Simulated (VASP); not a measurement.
# ZnBr2 (C2/m): band edges, masses and strain

Wanted: where the band edges of ZnBr2 lie, how heavy the carriers are and how strain moves the gap. The start is a computed cell from the Materials Project.

Program: VASP 6.6.1. Level of theory: PBEsol; plane waves and PAW (Zn, Br), in the first sound run; inputs show where later runs differ. Results are calculated unless marked as measured.

### 1. Set-up

The structure is monoclinic, space group C2/m (No. 12). The conventional cell has a = 6.321 Å, b = 4.281 Å, c = 7.066 Å, α = 90.00°, β = 100.11°, γ = 90.00°. Nearest to Zn lie 6 Br at 2.42 to 2.86 Å. Nearest to Br lie 3 Zn at 2.42 to 2.86 Å. Farther neighbours and most contacts between anions are not listed.

### 2. Relaxation of the atoms

The cell is kept as given; the atoms are relaxed first, so that no residual force shifts the band edges.

INCAR reads:

```
SYSTEM = ZnBr2
PREC = Accurate
ENCUT = 400
EDIFF = 1E-06
NELM = 100
ISMEAR = 0
SIGMA = 0.02
LREAL = .FALSE.
ALGO = Normal
GGA = PS
NBANDS = 19
LORBIT = 11
LWAVE = .FALSE.
LCHARG = .FALSE.
KPAR = 4
IBRION = 2
NSW = 40
ISIF = 2
EDIFFG = -0.005
```

POSCAR reads:

```
ZnBr2
1.0
    3.1604700000     -2.1405320000      0.0000000000
    3.1604700000      2.1405320000      0.0000000000
   -1.2406700000      0.0000000000      6.9558430000
Zn Br
1 2
Direct
    0.0000000000      0.0000000000      0.0000000000
    0.2666130000      0.2666130000      0.7916030000
    0.7333870000      0.7333870000      0.2083970000
```

KPOINTS reads:

```
Automatic mesh
0
Gamma
8 8 4
0 0 0
```

PAW data sets: Zn and Br (PBE family, release 64).

Launch:

```bash
> mpirun -np 4 vasp_std
```

The program printed:

```text
[banner, memory and clock lines left out]
running    4 mpi-ranks, on    1 nodes
 distrk:  each k-point on    1 cores,    4 groups
 distr:  one band on    1 cores,    1 groups

 POSCAR found type information on POSCAR ZnBr
 POSCAR found :  2 types and       3 ions
|                                                                             |
|               ----> ADVICE to this user running VASP <----                  |
|                                                                             |
|     You enforced a specific xc type in the INCAR file but a different       |
|     [... a line on the potential file left out ...]
|     I HOPE YOU KNOW WHAT YOU ARE DOING!                                     |
|                                                                             |

 LDA part: xc-table for (Slater+PW92), standard interpolation
 POSCAR, INCAR and KPOINTS ok, starting setup
 FFT: planning ... GRIDC
 FFT: planning ... GRID_SOFT
 FFT: planning ... GRID
 WAVECAR not read
 entering main loop
       N       E                     dE             d eps       ncg     rms          rms(c)
DAV:   1     0.159306327147E+03    0.15931E+03   -0.10369E+04  2964   0.110E+03
DAV:   2     0.702064077252E+01   -0.15229E+03   -0.14653E+03  3558   0.252E+02
DAV:   3    -0.774885596828E+01   -0.14769E+02   -0.14717E+02  3437   0.838E+01
DAV:   4    -0.797497619631E+01   -0.22612E+00   -0.22599E+00  3650   0.115E+01
DAV:   5    -0.797666806181E+01   -0.16919E-02   -0.16918E-02  3525   0.919E-01    0.592E+00
DAV:   6    -0.757646955480E+01    0.40020E+00   -0.87080E-01  3359   0.321E+01    0.442E+00
DAV:   7    -0.754484120519E+01    0.31628E-01   -0.35972E-01  3394   0.430E+00    0.161E+00
DAV:   8    -0.754192551737E+01    0.29157E-02   -0.22786E-02  3748   0.200E+00    0.340E-01
DAV:   9    -0.754144488195E+01    0.48064E-03   -0.48301E-03  3516   0.148E+00    0.701E-02
DAV:  10    -0.754144848546E+01   -0.36035E-05   -0.72002E-04  3867   0.394E-01    0.464E-02
DAV:  11    -0.754147847723E+01   -0.29992E-04   -0.11938E-04  3250   0.156E-01    0.170E-02
DAV:  12    -0.754147988076E+01   -0.14035E-05   -0.45889E-05  3484   0.120E-01    0.782E-03
DAV:  13    -0.754147977427E+01    0.10649E-06   -0.47634E-06  3621   0.493E-02
   1 F= -.75414798E+01 E0= -.75414798E+01  d E =-.754148E+01
 curvature:   0.00 expect dE= 0.000E+00 dE for cont linesearch  0.000E+00
 trial: gam= 0.00000 g(F)=  0.374E-02 g(S)=  0.000E+00 ort = 0.000E+00 (trialstep = 0.100E+01)
 search vector abs. value=  0.374E-02
 bond charge predicted
       N       E                     dE             d eps       ncg     rms          rms(c)
DAV:   1    -0.754373230260E+01   -0.22524E-02   -0.24383E-01  2979   0.230E+00    0.248E-01
DAV:   2    -0.754465443361E+01   -0.92213E-03   -0.99860E-03  3429   0.577E-01    0.771E-02
DAV:   3    -0.754463399612E+01    0.20437E-04   -0.77241E-05  3675   0.815E-02    0.555E-02
DAV:   4    -0.754462713939E+01    0.68567E-05   -0.46443E-05  3373   0.495E-02    0.202E-02
DAV:   5    -0.754462807810E+01   -0.93871E-06   -0.71013E-06  3197   0.232E-02
   2 F= -.75446281E+01 E0= -.75446281E+01  d E =-.314830E-02
[...]
3 F= -.75473147E+01 E0= -.75473147E+01  d E =-.583496E-02
[...]
4 F= -.75473170E+01 E0= -.75473170E+01  d E =-.583720E-02
[...]
5 F= -.75474730E+01 E0= -.75474730E+01  d E =-.156042E-03
[...]
6 F= -.75478407E+01 E0= -.75478407E+01  d E =-.523733E-03
 curvature:  -3.98 expect dE=-0.160E-03 dE for cont linesearch -0.158E-03
 ZBRENT: increasing intervall
 opt :  14.1447  next Energy=    -7.548131 (dE=-0.814E-03)
 bond charge predicted
       N       E                     dE             d eps       ncg     rms          rms(c)
DAV:   1    -0.754609245200E+01    0.17479E-02   -0.57134E-01  2973   0.347E+00    0.247E-01
DAV:   2    -0.754817665604E+01   -0.20842E-02   -0.22497E-02  3258   0.879E-01    0.847E-02
DAV:   3    -0.754813454880E+01    0.42107E-04   -0.16443E-04  3747   0.100E-01    0.593E-02
DAV:   4    -0.754810878500E+01    0.25764E-04   -0.13496E-04  3283   0.716E-02    0.163E-02
DAV:   5    -0.754811025582E+01   -0.14708E-05   -0.22184E-05  3183   0.305E-02    0.600E-03
DAV:   6    -0.754811008466E+01    0.17116E-06   -0.29637E-07  1879   0.507E-03
   7 F= -.75481101E+01 E0= -.75481101E+01  d E =-.793108E-03
 curvature:  -7.32 expect dE=-0.257E-05 dE for cont linesearch -0.227E-05
 trial: gam= 0.00000 g(F)=  0.352E-06 g(S)=  0.000E+00 ort =-0.612E-05 (trialstep = 0.396E+01)
 search vector abs. value=  0.352E-06
 reached required accuracy - stopping structural energy minimisation
```

Wall time 37 s (4 MPI ranks of Intel Xeon 6975P-C (Granite Rapids), shared host); peak memory 0.99 GiB; 2.4 min of CPU time.

Lines that name or quote the potential files are left out of all logs, and their timing lines are given in words.

From OUTCAR (step 2):

```text
ion  position               nearest neighbor table
   1  0.000  0.000  0.000-   2 2.42   3 2.42   3 2.86   3 2.86   2 2.86   2 2.86
   2  0.267  0.267  0.792-   1 2.42   1 2.86   1 2.86
   3  0.733  0.733  0.208-   1 2.42   1 2.86   1 2.86

  LATTYP: Found a base centered monoclinic cell.
 ALAT       =     6.3209400000
 B/A-ratio  =     0.6772828092
 C/A-ratio  =     1.1178119037
 COS(beta)  =    -0.1755924679

 Subroutine GETGRP returns: Found  4 space group operations
 (whereof  4 operations were pure point group operations)

The static configuration has the point symmetry C_2h.

 Found     78 irreducible k-points:

   k-points           NKPTS =     78   k-points in BZ     NKDIM =     78   number of bands    NBANDS=     19

   dimension x,y,z NGX =    28 NGY =   28 NGZ =   48
   dimension x,y,z NGXF=    56 NGYF=   56 NGZF=   96

   ENCUT  =  400.0 eV  29.40 Ry    5.42 a.u.   6.22  6.22 11.52*2*pi/ulx,y,z

   NELECT =      26.0000    total number of electrons

 k-points in reciprocal lattice and weights: Automatic mesh
   0.00000000  0.00000000  0.00000000       0.004
   0.12500000  0.00000000  0.00000000       0.016
   0.25000000  0.00000000  0.00000000       0.016
   0.37500000  0.00000000  0.00000000       0.016
   0.50000000  0.00000000  0.00000000       0.008
   0.12500000  0.12500000  0.00000000       0.008
   0.25000000  0.12500000  0.00000000       0.016
   0.37500000  0.12500000  0.00000000       0.016
   0.50000000  0.12500000  0.00000000       0.016
[...]
-0.37500000  0.37500000  0.50000000       0.008
   0.50000000  0.50000000  0.50000000       0.004

 average (electrostatic) potential at core
       1 -38.8092       2 -65.3931       3 -65.3931

 E-fermi :  -1.1401

 k-point     1 :       0.0000    0.0000    0.0000
  band No.  band energies     occupation
    ...
      9      -2.1775      2.00000
     10      -1.7504      2.00000
     11      -1.5640      2.00000
     12      -1.4093      2.00000
     13      -1.3406      2.00000
     14       1.8391      0.00000
     15       3.7203      0.00000
     16       5.1652      0.00000
     17       6.9875      0.00000
     18       7.7905      0.00000
    ...

 k-point     2 :       0.1250    0.0000    0.0000
  band No.  band energies     occupation
    ...
      9      -2.5196      2.00000
     10      -2.1133      2.00000
     11      -1.8433      2.00000
     12      -1.4621      2.00000
     13      -1.3085      2.00000
     14       2.3278      0.00000
     15       4.2209      0.00000
     16       5.1366      0.00000
     17       6.9800      0.00000
     18       8.0840      0.00000
    ...

 k-point     3 :       0.2500    0.0000    0.0000
  band No.  band energies     occupation
    ...
      9      -3.3121      2.00000
     10      -2.7469      2.00000
     11      -2.1178      2.00000
     12      -1.4908      2.00000
     13      -1.3220      2.00000
     14       2.8759      0.00000
     15       4.6820      0.00000
     16       5.6980      0.00000
     17       7.3540      0.00000
     18       8.0533      0.00000
    ...

  Total       -0.9741714     -1.8145067     -0.1752051      0.0000000      0.0000000      0.0029166
  in kB      -16.5841347    -30.8898638     -2.9826626      0.0000000      0.0000000      0.0496524
  external PRESSURE =     -16.8188870 kB  Pullay stress =       0.0000000 kB

  energy-cutoff  :      400.00
  volume of cell :       94.11
      direct lattice vectors                 reciprocal lattice vectors
     3.160470000 -2.140532000  0.000000000     0.158204318 -0.233586791  0.028217910
     3.160470000  2.140532000  0.000000000     0.158204318  0.233586791  0.028217910
    -1.240670000  0.000000000  6.955843000     0.000000000  0.000000000  0.143764027

 POSITION                                       TOTAL-FORCE (eV/Angst)
 -----------------------------------------------------------------------------------
      0.00000      0.00000      0.00000         0.000000      0.000000      0.000000
      0.72001      0.00000      5.54361        -0.001908      0.000000     -0.000038
      4.36026      0.00000      1.41223         0.001908      0.000000      0.000038
 -----------------------------------------------------------------------------------
    total drift:                                0.000000      0.000000      0.000000

  FREE ENERGIE OF THE ION-ELECTRON SYSTEM (eV)
  ---------------------------------------------------
  free  energy   TOTEN  =        -7.5481100847 eV

  energy  without entropy=       -7.5481100847  energy(sigma->0) =       -7.54811008

 reached required accuracy - stopping structural energy minimisation

 total charge
# of ion       s       p       d       tot
------------------------------------------
    1        0.459   0.326   9.811  10.596
    2        1.608   3.210   0.017   4.835
    3        1.608   3.210   0.017   4.835
--------------------------------------------------
tot          3.675   6.746   9.845  20.266

[... 3 further parts left out ...]
```

CONTCAR:

```
ZnBr2
   1.00000000000000
     3.1604700000000001   -2.1405319999999999    0.0000000000000000
     3.1604700000000001    2.1405319999999999    0.0000000000000000
    -1.2406699999999999    0.0000000000000000    6.9558429999999998
  Zn              Br
     1     2
Direct
     0.0000000000000000    0.0000000000000000    0.0000000000000000
     0.2703384834275216    0.2703384834275216    0.7969717344969598
     0.7296615165724785    0.7296615165724785    0.2030282655030402
```

The gap is read on the k-mesh alone, so it is an upper bound where the band edges lie off the mesh. The PAW data sets were made with PBE, which is usual practice but a small mismatch for other functionals. The run keeps the 4 symmetry operations of its start, so it cannot find a distortion of lower symmetry.

Relaxation path:

```tsv
step	energy less that of the first step (eV)	largest force (eV/Å)
1	0.0000	0.1969
2	-0.0031	0.1348
3	-0.0058	0.0361
4	-0.0058	0.0348
5	-0.0060	0.0309
6	-0.0064	0.0204
7	-0.0066	0.0019
```

The atoms that moved most (Å):

```tsv
atom	dx	dy	dz	length
Br2	0.017	0.000	0.037	0.041
Br3	-0.017	0.000	-0.037	0.041
```

Final coordinates:

```cif
data_structure
_symmetry_space_group_name_H-M 'P 1'
_symmetry_Int_Tables_number 1
_cell_length_a 3.8171
_cell_length_b 3.8171
_cell_length_c 7.0656
_cell_angle_alpha 98.360
_cell_angle_beta 98.360
_cell_angle_gamma 68.218
_cell_volume 94.11
loop_
_atom_site_label
_atom_site_type_symbol
_atom_site_fract_x
_atom_site_fract_y
_atom_site_fract_z
_atom_site_occupancy
Zn1 Zn 0.00000 0.00000 0.00000 1
Br2 Br 0.27034 0.27034 0.79697 1
Br3 Br 0.72966 0.72966 0.20303 1
```

Numbers from this step:

```
SCF cycles                     : 42
electrons                      : 26
bands                          : 19
irreducible k-points           : 78
symmetry operations            : 4
free energy (TOTEN)            : -7.548 eV
Fermi energy                   : -1.140 eV
pressure                       : -1.682 GPa
metallic                       : no
valence top at k               : 0.5, 0, 0.5
conduction bottom at k         : 0, 0, 0
least direct gap at k          : 0, 0, 0
gap on the k-mesh              : 3.085 eV
least direct gap on the k-mesh : 3.180 eV
```

The relaxation ends 2.2 meV an atom lower, with a largest force of 0.0019 eV/Å.

[end of part 1 of 11]

[Lines on the potential files, build, host, timing and source positions are cut from VASP's logs without a mark.]

[Logs are printed without paths, hosts, clocks, repeated set-up lines and the standing remarks that a program may print on its own settings, such as how far it seeks lower states.]

[Hosts, paths, dates, database ids (printed as entryN), source tags and the programs' standing remarks are cut or masked in the printed files.]

[In band tables of VASP the shares of atoms and orbitals are scaled to a sum of 1 inside the atoms' spheres.]

[Gaps and slopes under strain along one axis are those of the sampled path and mesh points; where strain splits equal valleys, another of them can be the edge.]
